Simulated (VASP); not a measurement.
# ScGa3 with LDA: from relaxation to properties, part 4 of 5

How well does LDA reproduce what experiment finds for ScGa3? The cell is relaxed first, and properties follow on it. The start is a cell from a database of measured crystal structures.

VASP 6.6.1; LDA; plane waves and PAW (Sc_sv, Ga_d).

So far. Step 6 (Band structure (LDA)): There is no gap at this level. Step 7 (Total and projected DOS (LDA)): The finer mesh and the other smearing move the Fermi level by +0.02 eV from the 7×7×7 run, a small shift, which tests the Fermi level alone. Of the states within 0.3 eV of the Fermi level, the largest shares in the PAW spheres are Sc d 25 %, Ga p 23 % and Ga s 14 %. The rest lies in smaller channels or between the spheres. The relaxed cell has a = 3.992 Å (conventional setting).

**8. Zone-centre phonons (LDA)**

Zone-centre modes test whether the atoms sit at a minimum within this cell. IBRION = 8 takes the force constants from linear response, which needs tightly converged orbitals.

File INCAR:

```
SYSTEM = ScGa3
PREC = Accurate
ENCUT = 400
EDIFF = 1E-08
NELM = 100
ISMEAR = 1
SIGMA = 0.2
LREAL = .FALSE.
ALGO = Normal
GGA = CA
NBANDS = 31
LASPH = .TRUE.
LORBIT = 11
LWAVE = .FALSE.
LCHARG = .FALSE.
KPAR = 4
IBRION = 8
ISIF = 2
```

File POSCAR:

```
ScGa3
1.0
    3.9918721828      0.0000000000      0.0000000000
    0.0000000000      3.9918721828      0.0000000000
    0.0000000000      0.0000000000      3.9918721828
Sc Ga
1 3
Direct
    0.0000000000      0.0000000000      0.0000000000
    0.0000000000      0.5000000000      0.5000000000
    0.5000000000      0.0000000000      0.5000000000
    0.5000000000      0.5000000000      0.0000000000
```

File KPOINTS:

```
Automatic mesh
0
Gamma
10 10 10
0 0 0
```

PAW data sets: Sc_sv and Ga_d (LDA family, release 64).

On the command line:

```console
mpirun -np 4 vasp_std
```

Log:

```text
[... set-up lines as in an earlier step ...]
 entering main loop
       N       E                     dE             d eps       ncg     rms          rms(c)
DAV:   1     0.374995498239E+03    0.37500E+03   -0.20297E+04  3552   0.247E+03
DAV:   2     0.213009860063E+02   -0.35369E+03   -0.34733E+03  3510   0.581E+02
DAV:   3    -0.195269111926E+02   -0.40828E+02   -0.39957E+02  4642   0.170E+02
DAV:   4    -0.208391943184E+02   -0.13123E+01   -0.12898E+01  4589   0.304E+01
DAV:   5    -0.208717964887E+02   -0.32602E-01   -0.32574E-01  4560   0.492E+00    0.930E+00
DAV:   6    -0.199329239387E+02    0.93887E+00   -0.32124E+00  4766   0.159E+01    0.318E+00
DAV:   7    -0.198541771386E+02    0.78747E-01   -0.15613E-01  4513   0.397E+00    0.181E+00
DAV:   8    -0.198277400752E+02    0.26437E-01   -0.56470E-02  4767   0.174E+00    0.206E-01
DAV:   9    -0.198269181883E+02    0.82189E-03   -0.78148E-03  4389   0.106E+00    0.713E-02
DAV:  10    -0.198268665672E+02    0.51621E-04   -0.63557E-04  5273   0.272E-01    0.458E-02
DAV:  11    -0.198268407324E+02    0.25835E-04   -0.24246E-04  4893   0.178E-01    0.143E-02
DAV:  12    -0.198268395917E+02    0.11407E-05   -0.23122E-05  5212   0.482E-02    0.368E-03
DAV:  13    -0.198268394976E+02    0.94017E-07   -0.11330E-06  5253   0.932E-03    0.260E-03
DAV:  14    -0.198268394505E+02    0.47115E-07   -0.26337E-07  4830   0.563E-03    0.275E-04
DAV:  15    -0.198268394498E+02    0.69485E-09   -0.83936E-09  2488   0.109E-03
   1 F= -.19826839E+02 E0= -.19826491E+02  d E =-.104447E-02
 Linear response reoptimize wavefunctions to high precision
DAV:   1    -0.198268394500E+02   -0.13733E-09   -0.23353E-09  2452   0.636E-04
DAV:   2    -0.198268394500E+02   -0.50932E-10   -0.86275E-10  2044   0.389E-04
 Linear response DOF=           3
 Linear response progress:
  Degree of freedom:   1/  3
       N       E                     dE             d eps       ncg     rms          rms(c)
RMM:   1    -0.749299251851E+00   -0.74930E+00   -0.99012E+01  8262   0.116E+02
RMM:   2    -0.744721026938E+00    0.45782E-02   -0.21521E-01 13095   0.280E+00    0.148E-01
RMM:   3    -0.746811413325E+00   -0.20904E-02   -0.32773E-02 14430   0.912E-01    0.413E-02
RMM:   4    -0.746036960835E+00    0.77445E-03   -0.21024E-03 15472   0.279E-01    0.341E-02
RMM:   5    -0.746119027085E+00   -0.82066E-04   -0.33302E-04 16069   0.975E-02    0.108E-02
RMM:   6    -0.746160401082E+00   -0.41374E-04   -0.41115E-05 15436   0.316E-02    0.788E-03
RMM:   7    -0.746243915659E+00   -0.83515E-04   -0.97814E-06 16506   0.117E-02    0.385E-04
RMM:   8    -0.746243873295E+00    0.42364E-07   -0.28273E-06 15996   0.456E-03    0.417E-04
RMM:   9    -0.746251008609E+00   -0.71353E-05   -0.98423E-07 15907   0.201E-03    0.136E-04
RMM:  10    -0.746252511722E+00   -0.15031E-05   -0.31961E-07 16262   0.875E-04    0.849E-05
RMM:  11    -0.746254052909E+00   -0.15412E-05   -0.11321E-07 16061   0.419E-04    0.324E-05
RMM:  12    -0.746255200371E+00   -0.11475E-05   -0.52035E-08 16532   0.236E-04    0.127E-05
RMM:  13    -0.746254932587E+00    0.26778E-06   -0.21134E-08 15714   0.146E-04    0.535E-06
RMM:  14    -0.746254876596E+00    0.55991E-07   -0.10339E-08 15263   0.101E-04    0.362E-06
RMM:  15    -0.746254877083E+00   -0.48731E-09   -0.53514E-09 11007   0.773E-05    0.506E-06
 first order change of Fermi-energy   0.56959E-03
 force on displaced ion       1 direction 1 :  -8.641  -0.000   0.000
 Linear response progress:
  Degree of freedom:   2/  3
       N       E                     dE             d eps       ncg     rms          rms(c)
RMM:   1    -0.168066978527E+00   -0.16807E+00    0.17616E-01 10395   0.577E+00
RMM:   2    -0.167712344058E+00    0.35463E-03   -0.36222E-02 14866   0.118E+00    0.305E-02
RMM:   3    -0.167937648593E+00   -0.22530E-03   -0.50346E-03 15591   0.372E-01    0.212E-02
RMM:   4    -0.167986784686E+00   -0.49136E-04   -0.57567E-04 15496   0.989E-02    0.118E-02
RMM:   5    -0.168011698407E+00   -0.24914E-04   -0.76263E-05 15243   0.347E-02    0.220E-03
RMM:   6    -0.168008134599E+00    0.35638E-05   -0.79939E-06 15688   0.126E-02    0.391E-04
RMM:   7    -0.168005739683E+00    0.23949E-05   -0.28691E-06 16007   0.497E-03    0.161E-04
RMM:   8    -0.168004193025E+00    0.15467E-05   -0.60781E-07 16199   0.207E-03    0.628E-05
RMM:   9    -0.168003887442E+00    0.30558E-06   -0.26384E-07 15898   0.908E-04    0.257E-05
RMM:  10    -0.168003610816E+00    0.27663E-06   -0.39817E-08 16119   0.443E-04    0.930E-06
RMM:  11    -0.168003495355E+00    0.11546E-06   -0.39263E-08 15855   0.232E-04    0.266E-06
RMM:  12    -0.168003486702E+00    0.86525E-08   -0.58756E-09 17076   0.138E-04    0.106E-06
 first order change of Fermi-energy  -0.50909E-04
 force on displaced ion       2 direction 1 :  -3.910   0.000  -0.000
 Linear response progress:
  Degree of freedom:   3/  3
       N       E                     dE             d eps       ncg     rms          rms(c)
RMM:   1    -0.171048681597E+00   -0.17105E+00    0.67280E-02 19082   0.666E+00
RMM:   2    -0.168683437098E+00    0.23652E-02   -0.40010E-02 25357   0.118E+00    0.362E-02
RMM:   3    -0.168806396482E+00   -0.12296E-03   -0.44711E-03 26747   0.366E-01    0.265E-02
RMM:   4    -0.168879221793E+00   -0.72825E-04   -0.63642E-04 25776   0.116E-01    0.647E-03
RMM:   5    -0.168882087952E+00   -0.28662E-05   -0.82960E-05 26990   0.424E-02    0.312E-03
RMM:   6    -0.168882635964E+00   -0.54801E-06   -0.43242E-05 26945   0.158E-02    0.668E-04
RMM:   7    -0.168877332996E+00    0.53030E-05   -0.12590E-05 27589   0.614E-03    0.230E-04
RMM:   8    -0.168875936954E+00    0.13960E-05   -0.84995E-06 28167   0.255E-03    0.132E-04
RMM:   9    -0.168873098436E+00    0.28385E-05   -0.33260E-06 27893   0.118E-03    0.359E-05
RMM:  10    -0.168873243415E+00   -0.14498E-06   -0.91395E-07 26852   0.585E-04    0.135E-05
RMM:  11    -0.168873258584E+00   -0.15169E-07   -0.11017E-06 28468   0.314E-04    0.919E-06
RMM:  12    -0.168873062783E+00    0.19580E-06   -0.45454E-07 27736   0.190E-04    0.264E-06
RMM:  13    -0.168873013364E+00    0.49419E-07   -0.15809E-07 31424   0.129E-04    0.191E-06
RMM:  14    -0.168872959735E+00    0.53629E-07   -0.94826E-08 31543   0.997E-05    0.111E-06
RMM:  15    -0.168872974791E+00   -0.15056E-07   -0.41594E-08 31123   0.823E-05    0.587E-07
RMM:  16    -0.168872967463E+00    0.73286E-08   -0.21877E-08 29421   0.724E-05    0.298E-07
 first order change of Fermi-energy  -0.55449E-05
 force on displaced ion       2 direction 2 :   0.000  -5.725   0.000
 Linear response finished
```

Wall time 5.6 min (4 MPI ranks of Intel Xeon Platinum 8488C (Sapphire Rapids), shared host); peak memory 2.5 GiB.

Parts of OUTCAR (step 8):

```text
   k-points           NKPTS =     56   k-points in BZ     NKDIM =     56   number of bands    NBANDS=     31

   NELECT =      50.0000    total number of electrons

  Total        0.1332877      0.1332877      0.1332877      0.0000000      0.0000000     -0.0000000
  in kB        3.3571506      3.3571506      3.3571506      0.0000000      0.0000000     -0.0000000
  external PRESSURE =       3.3571506 kB  Pullay stress =       0.0000000 kB

 Eigenvectors and eigenvalues of the dynamical matrix
 ----------------------------------------------------

   1 f  =    8.054481 THz    50.607794 2PiTHz  268.668554 cm-1    33.310640 meV
             X         Y         Z           dx          dy          dz
      0.000000  0.000000  0.000000     0.033938    0.826293    0.050534
      0.000000  1.995936  1.995936     0.004452   -0.387357   -0.023690
      1.995936  0.000000  1.995936    -0.015910    0.108399   -0.023690
      1.995936  1.995936  0.000000    -0.015910   -0.387357    0.006629

   2 f  =    8.054481 THz    50.607794 2PiTHz  268.668554 cm-1    33.310640 meV
             X         Y         Z           dx          dy          dz
      0.000000  0.000000  0.000000     0.662182    0.003257   -0.497967
      0.000000  1.995936  1.995936     0.086870   -0.001527    0.233441
      1.995936  0.000000  1.995936    -0.310423    0.000427    0.233441
      1.995936  1.995936  0.000000    -0.310423   -0.001527   -0.065327

   3 f  =    8.054481 THz    50.607794 2PiTHz  268.668554 cm-1    33.310640 meV
             X         Y         Z           dx          dy          dz
      0.000000  0.000000  0.000000    -0.496820    0.060785   -0.660259
      0.000000  1.995936  1.995936    -0.065176   -0.028495    0.309522
      1.995936  0.000000  1.995936     0.232903    0.007974    0.309522
      1.995936  1.995936  0.000000     0.232903   -0.028495   -0.086617

   4 f  =    4.252198 THz    26.717346 2PiTHz  141.838048 cm-1    17.585669 meV
             X         Y         Z           dx          dy          dz
      0.000000  0.000000  0.000000     0.026332    0.366355    0.003540
      0.000000  1.995936  1.995936    -0.060641    0.272696    0.002635
      1.995936  0.000000  1.995936     0.019600   -0.843698    0.002635
      1.995936  1.995936  0.000000     0.019600    0.272696   -0.008152

   5 f  =    4.252198 THz    26.717346 2PiTHz  141.838048 cm-1    17.585669 meV
             X         Y         Z           dx          dy          dz
      0.000000  0.000000  0.000000     0.358402   -0.026494    0.075950
      0.000000  1.995936  1.995936    -0.825381   -0.019721    0.056533
      1.995936  0.000000  1.995936     0.266775    0.061015    0.056533
      1.995936  1.995936  0.000000     0.266775   -0.019721   -0.174909

   6 f  =    4.252198 THz    26.717346 2PiTHz  141.838048 cm-1    17.585669 meV
             X         Y         Z           dx          dy          dz
      0.000000  0.000000  0.000000    -0.076006    0.001991    0.359362
      0.000000  1.995936  1.995936     0.175039    0.001482    0.267490
      1.995936  0.000000  1.995936    -0.056575   -0.004585    0.267490
      1.995936  1.995936  0.000000    -0.056575    0.001482   -0.827593

   7 f  =    4.225610 THz    26.550291 2PiTHz  140.951178 cm-1    17.475711 meV
             X         Y         Z           dx          dy          dz
      0.000000  0.000000  0.000000     0.000000    0.000000   -0.000000
      0.000000  1.995936  1.995936    -0.000000    0.319523   -0.630790
      1.995936  0.000000  1.995936    -0.003080   -0.000000    0.630790
      1.995936  1.995936  0.000000     0.003080   -0.319523    0.000000

   8 f  =    4.225610 THz    26.550291 2PiTHz  140.951178 cm-1    17.475711 meV
             X         Y         Z           dx          dy          dz
      0.000000  0.000000  0.000000    -0.000000   -0.000000    0.000000
      0.000000  1.995936  1.995936     0.000000   -0.609235   -0.309492
      1.995936  0.000000  1.995936     0.181790    0.000000    0.309492
      1.995936  1.995936  0.000000    -0.181790    0.609235   -0.000000

   9 f  =    4.225610 THz    26.550291 2PiTHz  140.951178 cm-1    17.475711 meV
             X         Y         Z           dx          dy          dz
      0.000000  0.000000  0.000000     0.000000    0.000000   -0.000000
      0.000000  1.995936  1.995936    -0.000000   -0.163518   -0.079492
      1.995936  0.000000  1.995936    -0.683332   -0.000000    0.079492
      1.995936  1.995936  0.000000     0.683332    0.163518    0.000000

  10 f/i=    0.015068 THz     0.094674 2PiTHz    0.502610 cm-1     0.062316 meV
             X         Y         Z           dx          dy          dz
      0.000000  0.000000  0.000000    -0.022941   -0.421603   -0.018347
      0.000000  1.995936  1.995936    -0.028342   -0.522552   -0.022740
      1.995936  0.000000  1.995936    -0.028434   -0.520864   -0.022740
      1.995936  1.995936  0.000000    -0.028434   -0.522552   -0.022666

  11 f/i=    0.015068 THz     0.094674 2PiTHz    0.502610 cm-1     0.062316 meV
             X         Y         Z           dx          dy          dz
      0.000000  0.000000  0.000000     0.211673   -0.027391    0.364768
      0.000000  1.995936  1.995936     0.261509   -0.033950    0.452109
      1.995936  0.000000  1.995936     0.262357   -0.033840    0.452109
      1.995936  1.995936  0.000000     0.262357   -0.033950    0.450648

  12 f/i=    0.015068 THz     0.094674 2PiTHz    0.502610 cm-1     0.062316 meV
             X         Y         Z           dx          dy          dz
      0.000000  0.000000  0.000000    -0.365075    0.010611    0.212648
      0.000000  1.995936  1.995936    -0.451027    0.013152    0.263565
      1.995936  0.000000  1.995936    -0.452489    0.013110    0.263565
      1.995936  1.995936  0.000000    -0.452489    0.013152    0.262714

 ELASTIC MODULI CONTR FROM IONIC RELAXATION (kBar)
 Direction    XX          YY          ZZ          XY          YZ          ZX
 --------------------------------------------------------------------------------
 XX           0.0000      0.0000      0.0000      0.0000      0.0000      0.0000
 YY           0.0000      0.0000      0.0000      0.0000      0.0000      0.0000
 ZZ           0.0000      0.0000      0.0000      0.0000      0.0000      0.0000
 XY           0.0000      0.0000      0.0000      0.0000      0.0000      0.0000
 YZ           0.0000      0.0000      0.0000      0.0000      0.0000      0.0000
 ZX           0.0000      0.0000      0.0000      0.0000      0.0000      0.0000
 --------------------------------------------------------------------------------

[... 8 parts as in an earlier step ...]

[... 3 further parts left out ...]
```

Energies printed during the response cycles are not total energies of the cell.

Numbers from this step:

- bands: 31
- pressure of the cell: 0.3357 GPa
- largest force of the cell: 0 eV/Å
- Fermi energy: 6.989 eV

The modes at Γ (shares of kinetic energy by element, %):

```tsv
mode	frequency (cm⁻¹)	symmetry	Sc %	Ga %
1	-0.5	acoustic	18	82
2	-0.5	acoustic	18	82
3	-0.5	acoustic	18	82
4	141.0	T2u	0	100
5	141.0	T2u	0	100
6	141.0	T2u	0	100
7	141.8	T1u	13	87
8	141.8	T1u	13	87
9	141.8	T1u	13	87
10	268.7	T1u	69	31
11	268.7	T1u	69	31
12	268.7	T1u	69	31
```

Displacements in mode 6 (141.0 cm⁻¹), the largest set to 1:
```
Sc1  0.00  0.00  0.00
Ga2  0.00  0.51 -1.00
Ga3  0.00  0.00  1.00
Ga4  0.00 -0.51  0.00
```

Displacements in mode 12 (268.7 cm⁻¹), the largest set to 1:
```
Sc1  0.04  1.00  0.06
Ga2  0.00 -0.38 -0.02
Ga3 -0.02  0.11 -0.02
Ga4 -0.02 -0.38  0.01
```

The three acoustic modes lie within 0.5 cm⁻¹ of zero, and all others are real. By the characters of their eigenvectors the optical modes sort into (cm⁻¹) infrared active: T1u 142, T1u 269; silent: T2u 141.

(Part 4 of 5 ends here.)

[Lines on the potential files, build, host, timing and source positions are cut from VASP's logs without a mark.]

[Logs are printed without paths, hosts, clocks, repeated set-up lines and the standing remarks that a program may print on its own settings, such as how far it seeks lower states.]

[Hosts, paths, dates, database ids (printed as entryN), source tags and the programs' standing remarks are cut or masked in the printed files.]

[A measured line is paired with the nearest computed mode of its activity, which favours agreement.]

[In band tables of VASP the shares of atoms and orbitals are scaled to a sum of 1 inside the atoms' spheres.]
